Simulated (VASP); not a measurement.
# EuCuSb (P6_3/mmc) in VASP: single point with PBEsol

Aim: the single point of EuCuSb with PBEsol.

Program: VASP 6.6.1. These are calculated values, not measurements. Logs are shortened: lines on timing, memory, paths and dates and some standing lists are left out, and cuts for length are marked.

## Step 1: The cell of the first run

It takes space group P6_3/mmc (No. 194, hexagonal). Conventional cell: a = 4.474 Å, b = 4.474 Å, c = 8.570 Å, α = 90.00°, β = 90.00°, γ = 120.00°. Within 4.4 Å of Eu (site symmetry -3m) lie 6 Cu at 3.36 Å and 6 Sb at 3.36 Å and 2 Eu at 4.29 Å. Cu (site symmetry -6m2) has 3 Sb at 2.58 Å and 6 Eu at 3.36 Å within 3.4 Å. Sb (site symmetry -6m2) has 3 Cu at 2.58 Å and 6 Eu at 3.36 Å within 3.4 Å.

## Step 2: Single point, PBEsol, collinear spin, ferromagnetic start

Contents of INCAR:

```
SYSTEM = EuCuSb
PREC = Accurate
ENCUT = 520
EDIFF = 1E-6
ISMEAR = -1
SIGMA = 0.05
LREAL = .False.
LASPH = .True.
NELM = 150
ALGO = Normal
ISIF = 2
LWAVE = .False.
LCHARG = .False.
ISPIN = 2
MAGMOM = 6.9 6.9 0 0 0 0
LORBIT = 11
LMAXMIX = 6
GGA = PS
NBANDS = 46
KPAR = 4
```

Contents of KPOINTS:

```
Automatic mesh
0
Gamma
  12 12 6
  0 0 0
```

Contents of POSCAR:

```
EuCuSb
1.0
    4.4738400720      0.0000000000      0.0000000000
   -2.2369200360      3.8744591548      0.0000000000
    0.0000000000      0.0000000000      8.5702104800
Eu Cu Sb
2 2 2
Direct
    0.0000000000      0.0000000000      0.0000000000
    0.0000000000      0.0000000000      0.5000000000
    0.3333333300      0.6666666700      0.7500000000
    0.6666666700      0.3333333300      0.2500000000
    0.3333333300      0.6666666700      0.2500000000
    0.6666666700      0.3333333300      0.7500000000
```

Potentials or basis: VASP PAW PBE potentials, release 64 (Eu, Cu, Sb).

Launch:

```bash
> cat potpaw_PBE.64/Eu/POTCAR potpaw_PBE.64/Cu/POTCAR potpaw_PBE.64/Sb/POTCAR > POTCAR
> mpirun -np 4 vasp_std > vasp.out
```

OUTCAR:

```text
SYSTEM = EuCuSb
   PREC = Accurate
   ENCUT = 520
   EDIFF = 1E-6
   ISMEAR = -1
   LREAL = .False.
   LASPH = .True.
   NELM = 150
   ISIF = 2
   ISPIN = 2
   LORBIT = 11
   GGA = PS

 ion  position               nearest neighbor table
   1  0.000  0.000  0.000-   5 3.36   6 3.36   5 3.36   6 3.36   6 3.36   5 3.36
   2  0.000  0.000  0.500-   5 3.36   6 3.36   5 3.36   6 3.36   6 3.36   5 3.36
   3  0.333  0.667  0.750-   6 2.58   6 2.58   6 2.58
   4  0.667  0.333  0.250-   5 2.58   5 2.58   5 2.58
   5  0.333  0.667  0.250-   4 2.58   4 2.58   4 2.58   1 3.36   2 3.36   2 3.36   1 3.36   2 3.36
                             1 3.36
   6  0.667  0.333  0.750-   3 2.58   3 2.58   3 2.58   1 3.36   2 3.36   1 3.36   2 3.36   1 3.36
                             2 3.36

  LATTYP: Found a hexagonal cell.
 ALAT       =     4.4738400720
 C/A-ratio  =     1.9156273676

  Lattice vectors:

 A1 = (   4.4738400720,   0.0000000000,   0.0000000000)
 A2 = (  -2.2369200360,   3.8744591548,   0.0000000000)
 A3 = (   0.0000000000,   0.0000000000,   8.5702104800)

Analysis of symmetry for initial positions (statically):
=====================================================================
 Subroutine PRICEL returns:
 Original cell was already a primitive cell.

 Routine SETGRP: Setting up the symmetry group for a
 hexagonal supercell.

 Subroutine GETGRP returns: Found 24 space group operations
 (whereof 12 operations were pure point group operations)
 out of a pool of 24 trial point group operations.

The static configuration has the point symmetry D_3d.
 The point group associated with its full space group is D_6h.

Analysis of symmetry for dynamics (positions and initial velocities):
=====================================================================
 Subroutine PRICEL returns:
 Original cell was already a primitive cell.

 Routine SETGRP: Setting up the symmetry group for a
 hexagonal supercell.

 Subroutine GETGRP returns: Found 24 space group operations
 (whereof 12 operations were pure point group operations)
 out of a pool of 24 trial point group operations.

The dynamic configuration has the point symmetry D_3d.
 The point group associated with its full space group is D_6h.

Analysis of structural, dynamic, and magnetic symmetry:
=====================================================================
 Subroutine PRICEL returns:
 Original cell was already a primitive cell.

 Routine SETGRP: Setting up the symmetry group for a
 hexagonal supercell.

 Subroutine GETGRP returns: Found 24 space group operations
 (whereof 12 operations were pure point group operations)
 out of a pool of 24 trial point group operations.

The overall configuration has the point symmetry D_3d.
 The point group associated with its full space group is D_6h.

 Subroutine INISYM returns: Found 24 space group operations
 (whereof 12 operations are pure point group operations),
 and found     1 'primitive' translations

----------------------------------------------------------------------------------------

                                     Primitive cell

  volume of cell :     148.5535

  direct lattice vectors                    reciprocal lattice vectors
     4.473840072  0.000000000  0.000000000     0.223521624  0.129050270  0.000000000
    -2.236920036  3.874459155  0.000000000     0.000000000  0.258100540  0.000000000
     0.000000000  0.000000000  8.570210480     0.000000000  0.000000000  0.116683249

  length of vectors
     4.473840072  4.473840072  8.570210480     0.258100540  0.258100540  0.116683249

  position of ions in fractional coordinates (direct lattice)
     0.000000000  0.000000000  0.000000000
     0.000000000  0.000000000  0.500000000
     0.333333330  0.666666670  0.750000000
     0.666666670  0.333333330  0.250000000
     0.333333330  0.666666670  0.250000000
     0.666666670  0.333333330  0.750000000

  ion indices of the primitive-cell ions
   primitive index   ion index
                 1           1
                 2           2
[... 38 lines left out ...]
  0.416667  0.000000  0.000000      6.000000
[... 16 lines left out ...]
  0.250000 -0.000000  0.166667     12.000000
  0.333333  0.000000  0.166667     12.000000
 [... further k-points ...]
   k-points           NKPTS =     76   k-points in BZ     NKDIM =     76   number of bands    NBANDS=     46
   number of dos      NEDOS =    301   number of ions     NIONS =      6
   total plane-waves  NPLWV =  82944
   dimension x,y,z NGX =    36 NGY =   36 NGZ =   64
   dimension x,y,z NGXF=    72 NGYF=   72 NGZF=  128
   ions per type =               2   2   2
   NGX,Y,Z   is equivalent  to a cutoff of  13.38, 13.38, 12.41 a.u.
   NGXF,Y,Z  is equivalent  to a cutoff of  26.75, 26.75, 24.83 a.u.
 SYSTEM =  EuCuSb
   PREC   = accura    normal or accurate (medium, high low for compatibility)
   ISTART =      0    job   : 0-new  1-cont  2-samecut
   ICHARG =      2    charge: 1-file 2-atom 10-const
   ISPIN  =      2    spin polarized calculation?
   LNONCOLLINEAR =      F non collinear calculations
   LSORBIT =      F    spin-orbit coupling
   LASPH  =      T    aspherical Exc in radial PAW
   ENCUT  =  520.0 eV  38.22 Ry    6.18 a.u.   8.32  8.32 15.93*2*pi/ulx,y,z
   NELM   =    150;   NELMIN=  2; NELMDL= -5     # of ELM steps
   EDIFF  = 0.1E-05   stopping-criterion for ELM
   LREAL  =      F    real-space projection
   EDIFFG = 0.1E-04   stopping-criterion for IOM
   NSW    =      0    number of steps for IOM
   IBRION =     -1    ionic relax: 0-MD 1-quasi-New 2-CG
   NFREE  =      0    steps in history (QN), initial steepest desc. (CG)
   ISIF   =      2    stress and relaxation
   ISYM   =      2    0-nonsym 1-usesym 2-fastsym
   POTIM  = 0.5000    time-step for ionic-motion
   TEBEG  =    0.0;   TEEND  =   0.0 temperature during run
   PSTRESS=    0.0 pullay stress
   NELECT =      66.0000    total number of electrons
   NUPDOWN=      -1.0000    fix difference up-down
   EMIN   =  10.00;   EMAX   =-10.00  energy-range for DOS
   EFERMI =   0.00;   METHOD = LEGACY
   ISMEAR =    -1;   SIGMA  =   0.05  broadening in eV -4-tet -1-fermi 0-gaus
   EFERMI_NEDOS =   21; number of points for ismear=-14 and -15
   IALGO  =     38    algorithm
   IMIX   =      4    mixing-type and parameters
     AMIX     =   0.40;   BMIX     =  1.00
     AMIX_MAG =   1.60;   BMIX_MAG =  1.00
  volume/ion in A,a.u.               =      24.76       167.08
  Fermi-wavevector in a.u.,A,eV,Ry     =   1.249190  2.360627 21.231557  1.560475
  Thomas-Fermi vector in A             =   2.383242
   LORBIT       =     11    0 simple, 1 ext, 2 COOP (PROOUT), +10 PAW based schemes
   GGA     = PS    functional components
   LHFCALC =     F    Hartree Fock is set to
   AEXX    =    0.0000 exact exchange contribution
   IVDW    =     0    specifies the selected vdW correction
   LEPSILON=     F    determine dielectric tensor
   LRPA    =     F    only Hartree local field effects (RPA)
 spin polarized calculation
  energy-cutoff  :      520.00
  volume of cell :      148.55
 maximum number of plane-waves:      4030
 NGX is ok and might be reduce to    36
   NGX = 17   NGY = 17   NGZ = 31

 number of electron      66.0000013 magnetization      14.0146616

 Free energy of the ion-electron system (eV)
  ---------------------------------------------------
  ext. energy  EPLUGINS =         0.00000000
  ---------------------------------------------------
  free energy    TOTEN  =       -45.52160742 eV

  energy without entropy =      -45.48268954  energy(sigma->0) =      -45.50214848

 E-fermi :   5.3663     XC(G=0): -10.3569

 val. band max:        5.3654228413   @ k =   0.4167   0.0000   0.5000
 cond. band min:       5.3693325938   @ k =   0.4167   0.0000   0.1667
 fundamental gap:      0.0039097525
 Fermi energy:         5.3662765167

 spin component 1

 k-point     1 :       0.0000    0.0000    0.0000
  band No.  band energies     occupation
      1     -36.0249      1.00000
      2     -36.0214      1.00000
      3     -14.9230      1.00000
      4     -14.7838      1.00000
      5     -14.7563      1.00000
      6     -14.7563      1.00000
[... 1141 lines left out ...]
     44       8.0508      0.00000
     45       8.1372      0.00000

 [... further k-points ...]

 spin component 2

 k-point     1 :       0.0000    0.0000    0.0000
  band No.  band energies     occupation
      1     -32.9713      1.00000
      2     -32.9665      1.00000
      3     -12.7533      1.00000
      4     -12.5470      1.00000
      5     -12.5124      1.00000
      6     -12.5124      1.00000
[... 1141 lines left out ...]
     44       9.8594      0.00000
     45       9.9764      0.00000

 [... further k-points ...]

 [bands above 45 left out]

------------------------ aborting loop because EDIFF is reached ----------------------------------------

  FORCE on cell =-STRESS in cart. coord.  units (eV):
  Direction    XX          YY          ZZ          XY          YZ          ZX
  --------------------------------------------------------------------------------------
  -------------------------------------------------------------------------------------
  Total       -2.9518549     -2.9518549     -2.8943886      0.0000000      0.0000000      0.0000000
  in kB      -31.8362982    -31.8362982    -31.2165135      0.0000000      0.0000000      0.0000000
  external PRESSURE =     -31.6297033 kB  Pullay stress =       0.0000000 kB

 VOLUME and BASIS-vectors are now :
 -----------------------------------------------------------------------------
  energy-cutoff  :      520.00
  volume of cell :      148.55
      direct lattice vectors                 reciprocal lattice vectors
     4.473840072  0.000000000  0.000000000     0.223521624  0.129050270  0.000000000
    -2.236920036  3.874459155  0.000000000     0.000000000  0.258100540  0.000000000
     0.000000000  0.000000000  8.570210480     0.000000000  0.000000000  0.116683249

 POSITION                                       TOTAL-FORCE (eV/Angst)
 -----------------------------------------------------------------------------------
      0.00000      0.00000      0.00000         0.000000      0.000000     -0.000000
      0.00000      0.00000      4.28511         0.000000      0.000000     -0.000000
     -0.00000      2.58297      6.42766        -0.000000     -0.000000      0.000000
      2.23692      1.29149      2.14255         0.000000      0.000000     -0.000000
     -0.00000      2.58297      2.14255        -0.000000     -0.000000     -0.000000
      2.23692      1.29149      6.42766         0.000000      0.000000      0.000000
 -----------------------------------------------------------------------------------
    total drift:                               -0.000000      0.000000      0.000000

  FREE ENERGIE OF THE ION-ELECTRON SYSTEM (eV)
  ---------------------------------------------------
  free  energy   TOTEN  =       -45.5216074216 eV

  energy  without entropy=      -45.4826895377  energy(sigma->0) =      -45.50214848

 total charge

# of ion       s       p       d       f       tot
--------------------------------------------------
    1        2.028   5.714   0.328   6.614  14.685
    2        2.028   5.714   0.328   6.614  14.685
    3        0.441   0.331   9.198   0.000   9.969
    4        0.441   0.331   9.198   0.000   9.969
    5        1.095   1.390   0.034   0.000   2.519
    6        1.095   1.390   0.034   0.000   2.519
--------------------------------------------------
tot          7.129  14.869  19.119  13.229  54.346

 magnetization (x)

# of ion       s       p       d       f       tot
--------------------------------------------------
    1       -0.009  -0.098   0.095   6.590   6.579
    2       -0.009  -0.098   0.095   6.590   6.579
    3       -0.002   0.014  -0.014   0.000  -0.002
    4       -0.002   0.014  -0.014   0.000  -0.002
    5       -0.007  -0.043   0.006   0.000  -0.044
    6       -0.007  -0.043   0.006   0.000  -0.044
--------------------------------------------------
tot         -0.037  -0.253   0.175  13.181  13.065
```

Wall time 23 min (4 MPI ranks of Intel Xeon Platinum 8375C at 2.90GHz (Ice Lake), shared host); peak memory 0.94 GiB.

Results:

| Property | Result |
| --- | --- |
| Free energy | -45.5216 eV |
| Pressure | -3.2 GPa |
| Band gap on the k mesh | zero (filled and empty bands overlap) |
| Net moment | 14.01 μB per cell |
| Site moments | Eu +6.58; Cu -0.00; Sb -0.04 μB |
| Valence electrons inside the program's atomic spheres | Eu 14.69; Cu 9.97; Sb 2.52 |

Caveat: the PAW data sets were made with another functional, which shifts forces and pressure a little; spin-orbit coupling is left out, which moves the levels of the heavy elements; without U or exact exchange the f levels are misplaced, which can shift volumes. The state reached can hang on the start; a lower one may exist.
